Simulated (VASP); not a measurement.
Input of a VASP 6.6.1 run:

INCAR

```
  PREC = Accurate
  ENCUT = 520
  EDIFF = 1E-7
  ISMEAR = -1
  SIGMA = 0.05
  LREAL = False
  LASPH = True
  NELM = 60
  ALGO = Normal
  ISIF = 2
  LWAVE = False
  LCHARG = False
  LDIPOL = True
  IDIPOL = 3
  DIPOL = 0.5 0.5 0.500
  GGA = PE
  NBANDS = 45
```

Contents of KPOINTS:

```
regular mesh
0
Gamma
  8 8 1
```

POSCAR

```
ScIn
1.0
    3.1949435800      0.0000000000      0.0000000000
    0.0000000000      3.1949435800      0.0000000000
    0.0000000000      0.0000000000     25.9493383500
In Sc
3 3
Direct
    0.5000000000      0.5000000000      0.2890247103
    0.5000000000      0.5000000000      0.4578049421
    0.5000000000      0.5000000000      0.6265851738
    0.0000000000      0.0000000000      0.3734148262
    0.0000000000      0.0000000000      0.5421950579
    0.0000000000      0.0000000000      0.7109752897
```

Potentials or basis: VASP PAW PBE potentials, release 64 (In_d, Sc_sv).

The run is started by

```sh
$ cat potpaw_PBE.64/In_d/POTCAR potpaw_PBE.64/Sc_sv/POTCAR > POTCAR
$ mpirun -np 1 vasp_std > vasp.out
```

(1) Predict the largest force.

(2) What does it give for the band gap on the k mesh?

Answers

(1) 0.158 eV/Å.

(2) none (metal or under the smearing width).

Run time: the PBE single point behind this (6 atoms in its input) needed 12 min (wall time) on one MPI rank of AMD EPYC 7R43 (Zen 3). The host was shared with other jobs.
